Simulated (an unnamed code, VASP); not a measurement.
# Na2PdF6 (P321): VASP beside the unnamed code, part 2 of 2

Wanted: the spread between two codes on one cell, functional and k mesh. The structure shown is the start of the unnamed-code relaxation below; VASP solves that cell, so the two are compared at the walk's first step.

VASP 6.6.1 and the unnamed code.

So far: Set-up; the unnamed code: relaxation, PBEsol.

### Step 3. VASP: single point, PBEsol, start cell

Level of this step: PBEsol; plane waves and PAW (Na_pv, Pd, F) (VASP).

The same cell, functional, mesh and smearing now go to VASP, with its own data sets.

Lines of VASP's logs that name or quote its potential files are left out.

Input file INCAR:

```
SYSTEM = Na2PdF6
PREC = Accurate
ENCUT = 520
EDIFF = 1E-06
NELM = 120
ISMEAR = -1
SIGMA = 0.01
LREAL = .FALSE.
ALGO = Normal
GGA = PS
NBANDS = 120
LASPH = .TRUE.
LORBIT = 11
LWAVE = .FALSE.
LCHARG = .FALSE.
ISIF = 2
GGA_COMPAT = .FALSE.
EFERMI = MIDGAP
KPAR = 4
```

Input file POSCAR:

```
Na2PdF6
1.0
    9.1835910000      0.0000000000      0.0000000000
   -4.5917950000      7.9532230000      0.0000000000
    0.0000000000      0.0000000000      5.0919490000
Na Pd F
6 3 18
Direct
    0.2974606448      0.0000000419      0.5000000000
    0.9999999847      0.2974607021      0.5000000000
    0.7025393245      0.7025393818      0.5000000000
    0.6313271592      0.0000000419      0.0000000000
    0.9999999847      0.6313272165      0.0000000000
    0.3686728101      0.3686728674      0.0000000000
    0.3333333180      0.6666667086      0.4937355028
    0.6666666513      0.3333333753      0.5062644972
    0.9999999847      0.0000000419      0.0000000000
    0.4680107264      0.2483973412      0.2927907369
    0.7516026854      0.2196134844      0.2927907369
    0.2483972839      0.4680107837      0.7072092631
    0.7803865422      0.5319893001      0.2927907369
    0.2196134272      0.7516027427      0.7072092631
    0.5319892429      0.7803865994      0.7072092631
    0.1073421636      0.2004780473      0.2093102268
    0.7995219793      0.9068642155      0.2093102268
    0.2004779900      0.1073422209      0.7906897732
    0.0931358111      0.8926578630      0.2093102268
    0.9068641582      0.7995220365      0.7906897732
    0.8926578057      0.0931358683      0.7906897732
    0.1358696184      0.5480004846      0.2794751086
    0.4519995420      0.5878692330      0.2794751086
    0.5480004273      0.1358696757      0.7205248914
    0.4121307936      0.8641304082      0.2794751086
    0.5878691757      0.4519995993      0.7205248914
    0.8641303509      0.4121308509      0.7205248914
```

Input file KPOINTS:

```
Automatic mesh
0
Gamma
4 4 5
0 0 0
```

The projector-augmented-wave data sets are Na_pv, Pd and F (PBE family, release 64).

On the command line:

```bash
$ mpirun -np 4 vasp_std
```

Numbers of over 12 decimals in the logs are rounded to 6 here.

The program printed:

```text
[banner, memory and clock lines left out]
running    4 mpi-ranks, on    1 nodes
 distrk:  each k-point on    1 cores,    4 groups
 distr:  one band on    1 cores,    1 groups

 POSCAR found type information on POSCAR NaPdF
 POSCAR found :  3 types and      27 ions
|                                                                             |
|               ----> ADVICE to this user running VASP <----                  |
|                                                                             |
|     You have a (more or less) 'large supercell' and for larger cells it     |
|     might be more efficient to use real-space projection operators.         |
|     Therefore, try LREAL= Auto in the INCAR file.                           |
|     Mind: For very accurate calculation, you might also keep the            |
|     reciprocal projection scheme (i.e. LREAL=.FALSE.).                      |
|                                                                             |

|                                                                             |
|               ----> ADVICE to this user running VASP <----                  |
|                                                                             |
|     You enforced a specific xc type in the INCAR file but a different       |
|     [... a line on the potential file left out ...]
|     I HOPE YOU KNOW WHAT YOU ARE DOING!                                     |
|                                                                             |

 LDA part: xc-table for (Slater+PW92), standard interpolation
 POSCAR, INCAR and KPOINTS ok, starting setup
 FFT: planning ... GRIDC
 FFT: planning ... GRID_SOFT
 FFT: planning ... GRID
 WAVECAR not read
 entering main loop
       N       E                     dE             d eps       ncg     rms          rms(c)
DAV:   1     0.264288928519E+04    0.26429E+04   -0.10002E+05  3360   0.184E+03
DAV:   2     0.280213829688E+03   -0.23627E+04   -0.22435E+04  3680   0.511E+02
DAV:   3    -0.116700628571E+03   -0.39691E+03   -0.38316E+03  3440   0.224E+02
DAV:   4    -0.140319223086E+03   -0.23619E+02   -0.23262E+02  3776   0.580E+01
DAV:   5    -0.141091423508E+03   -0.77220E+00   -0.76897E+00  3728   0.115E+01    0.540E+01
DAV:   6    -0.119721024767E+03    0.21370E+02   -0.98007E+01  4008   0.416E+01    0.314E+01
DAV:   7    -0.117171370268E+03    0.25497E+01   -0.17333E+01  3584   0.227E+01    0.172E+01
DAV:   8    -0.116831677964E+03    0.33969E+00   -0.27909E+00  3768   0.891E+00    0.575E+00
DAV:   9    -0.116829405946E+03    0.22720E-02   -0.37977E-01  3592   0.261E+00    0.114E+00
DAV:  10    -0.116816447413E+03    0.12959E-01   -0.10022E-01  3960   0.152E+00    0.378E-01
DAV:  11    -0.116816168435E+03    0.27898E-03   -0.11941E-02  3656   0.550E-01    0.164E-01
DAV:  12    -0.116815657204E+03    0.51123E-03   -0.19877E-03  4120   0.187E-01    0.571E-02
DAV:  13    -0.116815653358E+03    0.38464E-05   -0.17710E-04  3984   0.643E-02    0.197E-02
DAV:  14    -0.116815659144E+03   -0.57856E-05   -0.25125E-05  3648   0.223E-02    0.138E-02
DAV:  15    -0.116815662047E+03   -0.29030E-05   -0.57273E-06  3216   0.155E-02    0.979E-03
DAV:  16    -0.116815661922E+03    0.12499E-06   -0.13336E-06  2376   0.790E-03
   1 F= -.11681566E+03 E0= -.11681566E+03  d E =0.000000E+00
```

Parts of OUTCAR (step 3):

```text
ion  position               nearest neighbor table
   1  0.297  0.000  0.500-  18 2.20  19 2.20  14 2.28  10 2.28  25 2.29  24 2.29
   2  1.000  0.297  0.500-  16 2.20  21 2.20  11 2.28  12 2.28  27 2.29  22 2.29
   3  0.703  0.703  0.500-  17 2.20  20 2.20  13 2.28  15 2.28  26 2.29  23 2.29
   4  0.631  0.000  0.000-  24 2.26  25 2.26  15 2.30  11 2.30
   5  1.000  0.631  0.000-  22 2.26  27 2.26  13 2.30  14 2.30
   6  0.369  0.369  0.000-  23 2.26  26 2.26  10 2.30  12 2.30
   7  0.333  0.667  0.494-  23 1.92  25 1.92  22 1.92  14 1.92  12 1.92  15 1.92
   8  0.667  0.333  0.506-  26 1.92  24 1.92  27 1.92  11 1.92  13 1.92  10 1.92
   9  1.000  0.000  0.000-  19 1.92  21 1.92  20 1.92  16 1.92  17 1.92  18 1.92
  10  0.468  0.248  0.293-   8 1.92   1 2.28   6 2.30
  11  0.752  0.220  0.293-   8 1.92   2 2.28   4 2.30
  12  0.248  0.468  0.707-   7 1.92   2 2.28   6 2.30
  13  0.780  0.532  0.293-   8 1.92   3 2.28   5 2.30
  14  0.220  0.752  0.707-   7 1.92   1 2.28   5 2.30
  15  0.532  0.780  0.707-   7 1.92   3 2.28   4 2.30
  16  0.107  0.200  0.209-   9 1.92   2 2.20
  17  0.800  0.907  0.209-   9 1.92   3 2.20
  18  0.200  0.107  0.791-   9 1.92   1 2.20
  19  0.093  0.893  0.209-   9 1.92   1 2.20
  20  0.907  0.800  0.791-   9 1.92   3 2.20
  21  0.893  0.093  0.791-   9 1.92   2 2.20
  22  0.136  0.548  0.279-   7 1.92   5 2.26   2 2.29
  23  0.452  0.588  0.279-   7 1.92   6 2.26   3 2.29
  24  0.548  0.136  0.721-   8 1.92   4 2.26   1 2.29
  25  0.412  0.864  0.279-   7 1.92   4 2.26   1 2.29
  26  0.588  0.452  0.721-   8 1.92   6 2.26   3 2.29
  27  0.864  0.412  0.721-   8 1.92   5 2.26   2 2.29

  LATTYP: Found a hexagonal cell.
 ALAT       =     9.1835910000
 C/A-ratio  =     0.5544616480

 Subroutine GETGRP returns: Found  6 space group operations
 (whereof  6 operations were pure point group operations)

The static configuration has the point symmetry D_3 .

 Found     14 irreducible k-points:

   k-points           NKPTS =     14   k-points in BZ     NKDIM =     14   number of bands    NBANDS=    120

   dimension x,y,z NGX =    70 NGY =   70 NGZ =   40
   dimension x,y,z NGXF=   140 NGYF=  140 NGZF=   80

   ENCUT  =  520.0 eV  38.22 Ry    6.18 a.u.  17.08 17.08  9.47*2*pi/ulx,y,z

   NELECT =     198.0000    total number of electrons

 k-points in reciprocal lattice and weights: Automatic mesh
   0.00000000  0.00000000  0.00000000       0.013
   0.25000000  0.00000000  0.00000000       0.075
   0.50000000  0.00000000  0.00000000       0.038
   0.25000000  0.25000000  0.00000000       0.075
   0.00000000  0.00000000  0.20000000       0.025
   0.25000000  0.00000000  0.20000000       0.075
   0.00000000  0.25000000  0.20000000       0.075
   0.50000000  0.00000000  0.20000000       0.075
   0.25000000  0.25000000  0.20000000       0.150
[...]
0.50000000  0.00000000  0.40000000       0.075
   0.25000000  0.25000000  0.40000000       0.150

 average (electrostatic) potential at core
       1 -46.4839       2 -46.4839       3 -46.4839       4 -46.6559       5 -46.6559
       6 -46.6559       7 -82.7987       8 -82.7987       9 -82.8752      10 -78.7140
      11 -78.7140      12 -78.7140      13 -78.7140      14 -78.7140      15 -78.7140
      16 -78.8219      17 -78.8219      18 -78.8219      19 -78.8219      20 -78.8219
      21 -78.8219      22 -78.7140      23 -78.7140      24 -78.7140      25 -78.7140
      26 -78.7140      27 -78.7140

 E-fermi :  -0.3214

 k-point     1 :       0.0000    0.0000    0.0000
  band No.  band energies     occupation
    ...
     95      -1.6350      2.00000
     96      -1.6066      2.00000
     97      -1.6066      2.00000
     98      -1.5316      2.00000
     99      -1.5316      2.00000
    100       0.8405      0.00000
    101       0.8405      0.00000
    102       0.8875      0.00000
    103       0.8875      0.00000
    104       0.9162      0.00000
    ...

 k-point     2 :       0.2500    0.0000    0.0000
  band No.  band energies     occupation
    ...
     95      -1.6501      2.00000
     96      -1.6096      2.00000
     97      -1.5835      2.00000
     98      -1.5212      2.00000
     99      -1.5051      2.00000
    100       0.8307      0.00000
    101       0.8396      0.00000
    102       0.8856      0.00000
    103       0.8890      0.00000
    104       0.9090      0.00000
    ...

 k-point     3 :       0.5000    0.0000    0.0000
  band No.  band energies     occupation
    ...
     95      -1.6636      2.00000
     96      -1.6245      2.00000
     97      -1.5719      2.00000
     98      -1.5064      2.00000
     99      -1.4847      2.00000
    100       0.8214      0.00000
    101       0.8397      0.00000
    102       0.8790      0.00000
    103       0.8904      0.00000
    104       0.9046      0.00000
    ...

  Total        1.4387145      1.4387145      1.3976357      0.0000001      0.0000000     -0.0000000
  in kB        6.1979130      6.1979128      6.0209472      0.0000004      0.0000000     -0.0000000
  external PRESSURE =       6.1389243 kB  Pullay stress =       0.0000000 kB

  energy-cutoff  :      520.00
  volume of cell :      371.91
      direct lattice vectors                 reciprocal lattice vectors
     9.183591000  0.000000000  0.000000000     0.108889867  0.062867588  0.000000000
    -4.591795000  7.953223000  0.000000000     0.000000000  0.125735189  0.000000000
     0.000000000  0.000000000  5.091949000     0.000000000  0.000000000  0.196388456

 POSITION                                       TOTAL-FORCE (eV/Angst)
 -----------------------------------------------------------------------------------
      2.73176      0.00000      2.54597        -0.021647     -0.000000      0.000000
      7.81771      2.36577      2.54597         0.010824     -0.018747      0.000000
      3.22592      5.58745      2.54597         0.010824      0.018747      0.000000
      5.79785      0.00000      0.00000         0.000523     -0.000000      0.000000
      6.28467      5.02109      0.00000        -0.000261      0.000453      0.000000
      1.69287      2.93214      0.00000        -0.000261     -0.000453      0.000000
     -0.00000      5.30215      2.51408        -0.000000     -0.000000      0.000134
      4.59180      2.65107      2.57787        -0.000000     -0.000000     -0.000134
      9.18359      0.00000      0.00000        -0.000000     -0.000000      0.000000
      3.15743      1.97556      1.49088         0.106151      0.041973      0.063413
      5.89399      1.74664      1.49088        -0.089425      0.070943      0.063413
      0.13217      3.72219      3.60107        -0.016725      0.112916     -0.063413
      4.72397      4.23103      1.49088        -0.016725     -0.112916      0.063413
     -1.43437      5.97766      3.60107         0.106151     -0.041973     -0.063413
      1.30220      6.20659      3.60107        -0.089425     -0.070943     -0.063413
      0.06523      1.59445      1.06580         0.006659     -0.127480     -0.098345
      3.17835      7.21249      1.06580         0.107071      0.069507     -0.098345
      1.34821      0.85372      4.02615        -0.113730     -0.057973      0.098345
     -3.24358      7.09951      1.06580        -0.113730      0.057973     -0.098345
      4.65703      6.35878      4.02615         0.006659      0.127480      0.098345
      7.77014      0.74073      4.02615         0.107071     -0.069507      0.098345
     -1.26853      4.35837      1.42307         0.101329      0.064426      0.063669
      1.45160      4.67546      1.42307        -0.106459      0.055540      0.063669
      4.40873      1.08060      3.66888         0.005131      0.119966     -0.063669
     -0.18307      6.87262      1.42307         0.005131     -0.119966      0.063669
      3.32326      3.59485      3.66888         0.101329     -0.064426     -0.063669
      6.04340      3.27777      3.66888        -0.106459     -0.055540     -0.063669
 -----------------------------------------------------------------------------------
    total drift:                                0.011553     -0.011567      0.000002

  FREE ENERGIE OF THE ION-ELECTRON SYSTEM (eV)
  ---------------------------------------------------
  free  energy   TOTEN  =      -116.8156619216 eV

  energy  without entropy=     -116.8156619216  energy(sigma->0) =     -116.81566192

 total charge
# of ion       s       p       d       tot
------------------------------------------
    1        0.047   5.996   0.000   6.044
    2        0.047   5.996   0.000   6.044
    3        0.047   5.996   0.000   6.044
    4        0.038   5.986   0.000   6.024
    5        0.038   5.986   0.000   6.024
    6        0.038   5.986   0.000   6.024
    7        0.481   0.876   8.138   9.495
    8        0.481   0.876   8.138   9.495
    9        0.484   0.883   8.144   9.510
   10        1.737   4.312   0.000   6.049
   11        1.737   4.312   0.000   6.049
   12        1.737   4.312   0.000   6.049
   13        1.737   4.312   0.000   6.049
   14        1.737   4.312   0.000   6.049
   15        1.737   4.312   0.000   6.049
   16        1.738   4.315   0.000   6.052
   17        1.738   4.315   0.000   6.052
   18        1.738   4.315   0.000   6.052
   19        1.738   4.315   0.000   6.052
   20        1.738   4.315   0.000   6.052
   21        1.738   4.315   0.000   6.052
   22        1.737   4.314   0.000   6.051
   23        1.737   4.314   0.000   6.051
   24        1.737   4.314   0.000   6.051
   25        1.737   4.314   0.000   6.051
   26        1.737   4.314   0.000   6.051
   27        1.737   4.314   0.000   6.051
--------------------------------------------------
tot         32.974 116.229  24.420 173.622

[... 3 further parts left out ...]
```

The run ends at a pressure of 0.61 GPa, with forces up to 0.16 eV/Å.

### Step 4. Side by side

Known differences besides the potentials themselves: the data sets hold 234 valence electrons in the unnamed code (on its default PAW (the set named soft_2) files) and 198 in VASP; the cutoff is 420 eV in the unnamed code and 520 eV in VASP; the unnamed code makes its cores anew for this functional, VASP keeps those of its PBE data sets. Total energies have different zeros and are not compared.

Forces on 10 of the 27 atoms, those with the largest forces and the largest differences (eV/Å; atoms numbered as in POSCAR):

```tsv
atom	unnamed code x, y, z	VASP x, y, z
F11	-0.114, 0.092, 0.090	-0.089, 0.071, 0.063
F12	-0.022, 0.145, -0.090	-0.017, 0.113, -0.063
F13	-0.022, -0.145, 0.090	-0.017, -0.113, 0.063
F16	0.000, -0.161, -0.118	0.007, -0.127, -0.098
F17	0.139, 0.080, -0.118	0.107, 0.070, -0.098
F18	-0.139, -0.080, 0.118	-0.114, -0.058, 0.098
F19	-0.139, 0.080, -0.118	-0.114, 0.058, -0.098
F20	0.000, 0.161, 0.118	0.007, 0.127, 0.098
F21	0.139, -0.080, 0.118	0.107, -0.070, 0.098
F22	0.127, 0.083, 0.089	0.101, 0.064, 0.064
```

The forces differ by 19 meV/Å r.m.s., which is 28.2 % of the r.m.s. force of 0.068 eV/Å (both taken over all components).

### Step 5. Outcome

| Property | Result |
| --- | --- |
| r.m.s. force difference (single point, PBEsol, start cell) | 19 meV/Å |

What this shows: The r.m.s. force difference is 19 meV/Å (single point, PBEsol, start cell), beyond the 12 meV/Å picked in this series as the mark of a large difference. The data sets hold unlike numbers of valence electrons (234 in the unnamed code and 198 in VASP), so part of the differences may come from the potentials. What causes the difference of the single point, PBEsol, start cell pair stays open here. Such differences can come from data sets, numerical settings and the points named under the comparisons, not from the functional's error against experiment.

[Lines on the potential files, build, host, timing and source positions are cut from VASP's logs without a mark.]

[Logs are printed without paths, hosts, clocks, repeated set-up lines and the standing remarks that a program may print on its own settings, such as how far it seeks lower states.]

[Hosts, paths, dates, database ids (printed as entryN), source tags and the programs' standing remarks are cut or masked in the printed files.]

[VASP runs that did not converge can be left out without a line of their own.]
